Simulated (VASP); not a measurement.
Wanted: the native input for a VASP 6.6.1 run.

- Task: single point
- Functional: PBEsol
- Potentials or basis: VASP PAW PBE potentials, release 64 (Y_sv, Te)
- Cutoff: 520 eV
- k mesh: 12 × 12 × 10
- Occupations: gaussian, width 0.1 eV
- Spin: collinear spin
- Starting moments: [0.28, 0.0] μB
- Dipole correction: no
- Further INCAR settings: ALGO = Normal; EDIFF = 1e-06; NBANDS = 20

The structure of YTe lies in POSCAR:

```
YTe
1.0
    4.0739895438      0.0000000000      0.0000000000
   -2.0369947719      3.5281784397      0.0000000000
    0.0000000000      0.0000000000      4.0091077998
Y Te
1 1
Direct
    0.3333333333      0.6666666667      0.0000000000
    0.6666666667      0.3333333333      0.5000000000
```

One way to write it, as run:

INCAR

```
ALGO     = Normal         # electronic algorithm
EDIFF    = 1E-6           # SCF threshold, eV
ENCUT    = 520            # plane-wave cutoff, eV
GGA      = PS             # functional
ISIF     = 2              # what is computed and relaxed
ISMEAR   = 0              # smearing method
ISPIN    = 2              # spin polarisation
LASPH    = T              # aspherical terms in the spheres
LCHARG   = F              # write CHGCAR
LMAXMIX  = 4              # l up to which the mixer works
LORBIT   = 11             # projections on sites
LREAL    = F              # projectors in reciprocal space
LWAVE    = F              # write WAVECAR
MAGMOM   = 0.28 0         # initial moments
NBANDS   = 20             # bands
NELM     = 150            # most SCF steps
PREC     = Accurate       # precision mode
SIGMA    = 0.1            # smearing width, eV
```

KPOINTS

```
k-points
0
Gamma
  12 12 10
```

Potentials or basis: VASP PAW PBE potentials, release 64 (Y_sv, Te).

Run with:

```console
$ cat potpaw_PBE.64/Y_sv/POTCAR potpaw_PBE.64/Te/POTCAR > POTCAR
$ mpirun -np 1 vasp_std > vasp.out
```

Results of the run:

The pressure is -1.0 GPa, the net moment is 0.68 μB per cell and the site moments are Y +0.35; Te -0.01 μB. The valence electrons inside the program's atomic spheres are Y 9.50; Te 3.50.

Caveat: the PAW data sets were made with another functional, which shifts forces and pressure a little.

It took 5.5 min on 1 thread of Intel(R) Xeon(R) Platinum 8488C (Sapphire Rapids) (shared host), peak memory 0.36 GiB.
